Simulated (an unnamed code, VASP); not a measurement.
# YSi2Ir2: VASP beside the unnamed code

Wanted: the spread between two codes on one cell, functional and k mesh. The cell comes out of the VASP series on this material, whose earlier steps may have relaxed, scaled or displaced it; both programs get it as it stands.

Program: the unnamed code. Level of theory: plane waves, with VASP 6.6.1 beside it; relaxation of cell and atoms at PBEsol, spin-orbit coupling. Results are calculated unless marked as measured.

### 1. Set-up

The structure is tetragonal, space group I4/mmm (No. 139). Conventional cell: a = 4.039 Å, b = 4.039 Å, c = 9.914 Å, α = 90.00°, β = 90.00°, γ = 90.00°. Nearest to Ir lie 4 Si at 2.39 Å and 4 Ir at 2.86 Å and 4 Y at 3.20 Å. Nearest to Y lie 10 Si at 3.10 to 3.76 Å and 8 Ir at 3.20 Å. Si has 4 Ir at 2.39 Å and 1 Si at 2.40 Å and 5 Y at 3.10 to 3.76 Å nearest. Farther neighbours are not listed.

### 2. The unnamed code: relaxation of cell and atoms, PBEsol, spin-orbit coupling

The unnamed code runs on its fully relativistic PAW (standard-fr) files.

The relaxed volume is the usual yardstick between codes: its relative difference is about their pressure difference at one cell divided by the bulk modulus.

Contents of input.yaml:

```yaml
crystal:
  lattice:
    - [-2.0196891989, 2.0196891989, 4.9570074203]
    - [2.0196891989, -2.0196891989, 4.9570074203]
    - [2.0196891989, 2.0196891989, -4.9570074203]
  atoms:
    - { symbol: Ir, position: [0.25, 0.75, 0.5] }
    - { symbol: Ir, position: [0.75, 0.25, 0.5] }
    - { symbol: "Y", position: [0.0, 0.0, 0.0] }
    - { symbol: Si, position: [0.3791742794, 0.3791742794, 0.0] }
    - { symbol: Si, position: [0.6208257206, 0.6208257206, 0.0] }
hamiltonian:
  xc: pbesol
  pseudopotentials: { kind: paw_fr }
magnetization:
  noncollinear: true
  spin_orbit: true
kpoints:
  mp_grid: { grid: [8, 8, 8] }
scf:
  occupations: { method: methfessel_paxton, width: 0.15 }
relax:
  f_tol: 0.01
  max_steps: 60
  cell: { stress_tol: 0.05 }
output:
  forces: true
  stress: true
```

The run is started by

```sh
dft run input.yaml --threads 4 --pin off --max-ram 9216MiB --backend cpu --events-out ev --progress --plain --runs-dir out
```

Numbers of over 12 decimals in the logs are rounded to 6 here.

The log of the run:

```text
basis.fft_grid_basis auto: the FFT boxes are laid along the combinations [[1, 0, 1], [0, 1, 1], [0, 0, 1]] of the cell's own vectors, 4.039, 4.039 and 5.721 Å long. The dense box has 27×27×40 points. Along the cell's own vectors, as sized, it would have 40×40×40, 2.19 times as many. Of the 16 symmetry operations that the crystal satisfies within crystal.symmetry.tolerance (time reversal apart; of a slab, those that k [...]
Engine: dft, aarch64-unknown-linux-gnu
Pseudopotentials: kind: paw_fr
Pseudopotential: Ir, paw_fr, valence charge 17, recommended cutoff 420 eV (normal), Ir.paw#standard-fr
Pseudopotential: Y, paw_fr, valence charge 11, recommended cutoff 420 eV (normal), Y.paw#standard-fr
Pseudopotential: Si, paw_fr, valence charge 4, recommended cutoff 420 eV (normal), Si.paw#standard-fr
Functional definition: PBEsol
  exchange = pbesol_x
  correlation = pbesol_c
non-collinear run that drives no moment, with spin-orbit: no starting moment large enough to seed its density (crystal.atoms[].spin), no starting occupations that ask for one, no magnetisation constraint and no magnetic field, so the semilocal B_xc is pinned to zero
Crystal: 5 atoms, lattice volume = 80.881 Å³
Basis set: ecut = 420 eV, 1621 PW (Γ), FFT grids on a1+a3, a2+a3, a3, exchange–correlation on 54×54×80 points (8 copies of the dense FFT grid, shifted against one another)
Bands: 64, of which v1, the nominal top of the filled ones, is band 53 counted from 1 (52 counted from 0)
Symmetry: 16 space group operations + 16 with time reversal
Magnetic group: BNS 139.532 (UNI 1192), of the structure as read, at distance tolerance 4.3e-5 Å
k-points: 59 of 512
Projection manifold: j_resolved (fully-relativistic pseudo-atomic orbitals)
Non-local potential: Ir, projectors of the file, l = 0: 3, l = 1: 4, l = 2: 4, l = 3: 2
Non-local potential: Y, projectors of the file, l = 0: 3, l = 1: 4, l = 2: 4, l = 3: 2
Non-local potential: Si, projectors of the file, l = 0: 2, l = 1: 4, l = 2: 4
PAW form: soft (Blöchl's): semilocal exchange-correlation on the pseudo side does not see the compensation charge
PAW frozen core: Ir, regenerated for the run's functional, and the local potential with it (the file was generated under x = pbe(κ = 0.804, μ = 0.219515), c = pbe(β = 0.066725))
PAW frozen core: Y, regenerated for the run's functional, and the local potential with it (the file was generated under x = pbe(κ = 0.804, μ = 0.219515), c = pbe(β = 0.066725))
PAW frozen core: Si, regenerated for the run's functional, and the local potential with it (the file was generated under x = pbe(κ = 0.804, μ = 0.219515), c = pbe(β = 0.066725))
PAW one-centre angular grid: Ir, 590 points (default); XC on 64 Gauss nodes
PAW one-centre angular grid: Y, 590 points (default); XC on 64 Gauss nodes
PAW one-centre angular grid: Si, 110 points (default); XC on 64 Gauss nodes
Initial density: superposition of atomic densities (chi_scale 0.1, normalization cell, long waves kept (reshape's long-wave potential 0.00 eV rms))
Initial wavefunctions: pseudopotential atomic-orbital guess
Functional: x = pbesol(κ = 0.804, μ = 0.123457), c = pbesol(β = 0.046)
SCF iter   1: F=—  HF=-28706.627609 eV  |F-HF|=—  |Δ(HF+E_count)|=         —  Δρ=8.16e-2  dr2=9.74e0  dr2_m=0.00e0 (ungated)  ethr=3.10e-3  |M|=0.00e0 ∫|m|=0.00e0 μB  |m|>n=0.0e0 m-floor=0.0e0 τ_xc=0.0e0  β_m=0.30  ⟨swp⟩=5.7  Hψ=8029  notcnv=0
preconditioner: auto → Kerker (q_TF=auto, 2.543 Å⁻¹)  [metal: Δε(μ)=0.068 eV  Ē_g=8.768 eV  σ=0.150 eV  W_gap=0.35  n_scr=32 (ndim 8)  ℏωp=23.7 eV  f_vac=0.000  D(μ)=2.59/eV (n_scr^D=14)]
spin=Noncollinear: Kerker preconditioning applied to the charge; magnetization (m_x, m_y, m_z) channels mix plain (no charge-response kernel on spin).
SCF iter   2: F=—  HF=-28705.322785 eV  |F-HF|=—  |Δ(HF+E_count)|=    1.30e0  S|Δr|=    0.00e0  Δρ=4.27e-2  dr2=2.25e0  dr2_m=0.00e0 (ungated)  ethr=3.10e-3  |M|=0.00e0 ∫|m|=0.00e0 μB  |m|>n=0.0e0 m-floor=0.0e0 τ_xc=0.0e0  β_m=0.43  ⟨swp⟩=2.3  Hψ=3003  notcnv=0  defer=268
SCF iter   3: F=—  HF=-28704.913079 eV  |F-HF|=—  |Δ(HF+E_count)|=   4.10e-1  S|Δr|=    0.00e0  Δρ=1.36e-2  dr2=1.48e-1  dr2_m=0.00e0 (ungated)  ethr=3.10e-3  |M|=0.00e0 ∫|m|=0.00e0 μB  |m|>n=0.0e0 m-floor=0.0e0 τ_xc=0.0e0  β_m=0.72  ⟨swp⟩=2.3  Hψ=2643  notcnv=0  defer=268
SCF iter   4: F=—  HF=-28704.874878 eV  |F-HF|=—  |Δ(HF+E_count)|=   3.82e-2  S|Δr|=    0.00e0  Δρ=2.49e-3  dr2=6.32e-3  dr2_m=0.00e0 (ungated)  ethr=2.80e-4  |M|=0.00e0 ∫|m|=0.00e0 μB  |m|>n=0.0e0 m-floor=0.0e0 τ_xc=0.0e0  β_m=0.75  ⟨swp⟩=2.2  Hψ=3074  notcnv=0  defer=284
SCF iter   5: F=—  HF=-28704.873311 eV  |F-HF|=—  |Δ(HF+E_count)|=   1.57e-3  S|Δr|=    0.00e0  Δρ=9.05e-4  dr2=8.65e-4  dr2_m=0.00e0 (ungated)  ethr=1.19e-5  |M|=0.00e0 ∫|m|=0.00e0 μB  |m|>n=0.0e0 m-floor=0.0e0 τ_xc=0.0e0  β_m=0.87  ⟨swp⟩=2.0  Hψ=2536  notcnv=0  defer=284
SCF iter   6: F=—  HF=-28704.873043 eV  |F-HF|=—  |Δ(HF+E_count)|=   2.68e-4  S|Δr|=    0.00e0  Δρ=1.76e-4  dr2=4.25e-5  dr2_m=0.00e0 (ungated)  ethr=1.63e-6  |M|=0.00e0 ∫|m|=0.00e0 μB  |m|>n=0.0e0 m-floor=0.0e0 τ_xc=0.0e0  β_m=0.94  ⟨swp⟩=2.0  Hψ=2740  notcnv=0  defer=284
SCF iter   7: F=—  HF=-28704.873028 eV  |F-HF|=—  |Δ(HF+E_count)|=   1.53e-5  S|Δr|=    0.00e0  Δρ=4.70e-5  dr2=3.50e-6  dr2_m=0.00e0 (ungated)  ethr=8.01e-8  |M|=0.00e0 ∫|m|=0.00e0 μB  |m|>n=0.0e0 m-floor=0.0e0 τ_xc=0.0e0  β_m=0.97  ⟨swp⟩=2.1  Hψ=2551  notcnv=0  defer=284
SCF iter   8: F=—  HF=-28704.873027 eV  |F-HF|=—  |Δ(HF+E_count)|=   7.03e-7  S|Δr|=    0.00e0  Δρ=1.60e-5  dr2=5.41e-7  dr2_m=0.00e0 (ungated)  ethr=6.61e-9  |M|=0.00e0 ∫|m|=0.00e0 μB  |m|>n=0.0e0 m-floor=0.0e0 τ_xc=0.0e0  β_m=0.98  ⟨swp⟩=2.8  Hψ=2792  notcnv=0  defer=284
SCF iter   9: F=-28704.873027 eV  HF=-28704.873027 eV  |F-HF|=2.94e-8  |Δ(HF+E_count)|=   1.07e-7  S|Δr|=    0.00e0  Δρ=4.22e-6  dr2=3.48e-8  dr2_m=0.00e0 (ungated)  ethr=1.89e-10  |M|=0.00e0 ∫|m|=0.00e0 μB  |m|>n=0.0e0 m-floor=0.0e0 τ_xc=0.0e0  ⟨swp⟩=4.0  Hψ=5883  notcnv=0
SCF 1 converged in 9 iterations: F = -28704.873027 eV  dr2 = 3.48e-8
  greatest PAW one-centre occupation: 1.000 electrons in one spin orbital (limit 2), on the Ir atom at site 1 (counted from 0), in its partial waves of l = 0
relax step   1: F+E_penalty+E_count = -28704.87302680 eV  Δ(F+E_penalty+E_count) = +0.000e0 eV  max|allowed force component| = 8.288e-2 eV/Å  Δτ_max = 0.0000 Å  P = -0.569 GPa  Ω = 80.881 Å³  (9 SCF iters, dr2 threshold 1.00e-7 eV, accepted)
[...]
relax step   2: F+E_penalty+E_count = -28704.87353924 eV  Δ(F+E_penalty+E_count) = -5.124e-4 eV  max|allowed force component| = 2.295e-2 eV/Å  Δτ_max = 0.0008 Å  P = +0.277 GPa  Ω = 80.566 Å³  energy of the carried Pulay correction = +7.989e-5 eV  (4 SCF iters, dr2 threshold 5.00e-7 eV, accepted)
[...]
relax step   3: F+E_penalty+E_count = -28704.87367183 eV  Δ(F+E_penalty+E_count) = -1.326e-4 eV  max|allowed force component| = 2.858e-3 eV/Å  Δτ_max = 0.0014 Å  P = +0.009 GPa  Ω = 80.689 Å³  energy of the carried Pulay correction = +4.877e-5 eV  (4 SCF iters, dr2 threshold 2.77e-7 eV, accepted)
[...]
relax step   4: F+E_penalty+E_count = -28704.87362634 eV  Δ(F+E_penalty+E_count) = +4.549e-5 eV  max|allowed force component| = 2.847e-3 eV/Å  Δτ_max = 0.0000 Å  P = +0.009 GPa  Ω = 80.689 Å³  stress off target by 2.33e-2 GPa  SCF on the basis re-selected at this cell (its energy is not comparable with the rows above)  (5 SCF iters)
basis re-selected at this cell: Δ(F+E_penalty+E_count) = +4.549e-5 eV, ΔP = +0.000 GPa vs the last step (what re-selecting the basis moved, of the pressure what is left beyond the Pulay correction that the steps carried, after the strain that the cell walked since its last selection, with what the two solves' SCF thresholds leave and, on support functions, any second-order correction that the steps lacked; it is no m [...]
SCF converged after 5 iterations
Stability not checked: this state was not tested for a lower state beside it, because cold or Methfessel-Paxton smearing, or corrected tetrahedra, fill the levels in a way that the test cannot read (fill_not_monotonic; see scf.lower_state_search)
Magnetization: |M| = 0.0000 μB,  M = (+0.0000, +0.0000, +0.0000) μB
Absolute magnetization: 0.0000 μB (∫|m|)
  site 0: m = (+0.0000, +0.0000, +0.0000) μB, |m| = 0.0000 μB  (R = 0.99 Å)
  site 1: m = (+0.0000, +0.0000, +0.0000) μB, |m| = 0.0000 μB  (R = 0.99 Å)
  site 2: m = (+0.0000, +0.0000, +0.0000) μB, |m| = 0.0000 μB  (R = 1.28 Å)
  site 3: m = (+0.0000, +0.0000, +0.0000) μB, |m| = 0.0000 μB  (R = 0.99 Å)
  site 4: m = (+0.0000, +0.0000, +0.0000) μB, |m| = 0.0000 μB  (R = 0.99 Å)
Free energy (F): -28704.873626 eV
Harris-Foulkes:  -28704.873626 eV  (|F-HF|=1.82e-11)
Internal energy: -28704.869624 eV  (E = F + TS)
E sigma→0 (E₀):  -28704.872626 eV
Entropy (-TS):   -0.004002 eV (-0.800 meV/atom)
Fermi energy:    16.578619 eV
--- Per-component energies (eV) ---
  E_band       = -442.238441
  E_kinetic    = 1643.779923
  E_local      = -4326.560436  (includes V_loc(G=0)·N_el)
  E_nonlocal   = 236.175252
  E_hartree    = 1713.849062
  E_xc         = -820.487000
  E_vxc        = -899.910151  (∫ρ·V_xc dr)
  E_paw        = -21999.310214  (= ΣΔE_a)
  E_vpaw       = -523.421251  (= ΣTr[D̂ρ^β])
  E_aug_tail   = 0.000177  (compensation charges beyond the density's cutoff)
  E_ewald      = -5153.069917
  E_core_change = 0.753528  (= ΣΔE_core)
  E_smearing   = -0.004002  (= −TS)
  E_closure    = 0.000000  (closes the sum)
  Σ components = -28704.873626   (vs F -28704.873626, Δ=0.00e0)
--- Forces (eV/Å), atoms counted from 1 ---
  atom   1  Ir     0.00000000    -0.00000000     0.00000000
  atom   2  Ir     0.00000000     0.00000000     0.00000000
  atom   3  Y      0.00000000     0.00000000    -0.00000000
  atom   4  Si     0.00000000    -0.00000000    -0.00284671
  atom   5  Si     0.00000000     0.00000000     0.00284671
  max |Σ_I F_I| component: 1.19e-18 eV/Å
--- Stress (GPa, compression-positive) ---
        0.001968      -0.000000       0.000000
       -0.000000       0.001968      -0.000000
        0.000000       0.000000       0.023284
  P = ⅓ Tr σ = 0.0091 GPa (0.091 kbar)
--- Relaxed structure (3 steps of the walk, 3 accepted, 1 SCFs on fresh bases) ---
  F+E_penalty+E_count = -28704.87362634 eV   max|allowed force component| = 2.847e-3 eV/Å   (the final SCF, on the basis selected at the relaxed cell)
  cell:  # Å, volume = 80.6889 Å³
    - [-2.017341, 2.017341, 4.956731]
    - [2.017341, -2.017341, 4.956731]
    - [2.017341, 2.017341, -4.956731]
  atoms:
    - { symbol: Ir, position: [0.25, 0.75, 0.5] }
    - { symbol: Ir, position: [0.75, 0.25, 0.5] }
    - { symbol: Y, position: [0, 0, 0] }
    - { symbol: Si, position: [0.378950, 0.378950, 0] }
    - { symbol: Si, position: [0.621050, 0.621050, 0] }
```

Run time: 75 s. Hardware: 4 threads of Arm Neoverse N1, shared host; peak memory 0.98 GiB.

(Part 1 of 2 ends here.)

[Lines on the potential files, build, host, timing and source positions are cut from VASP's logs without a mark.]

[Logs are printed without paths, hosts, clocks, repeated set-up lines and the standing remarks that a program may print on its own settings, such as how far it seeks lower states.]

[Hosts, paths, dates, database ids (printed as entryN), source tags and the programs' standing remarks are cut or masked in the printed files.]
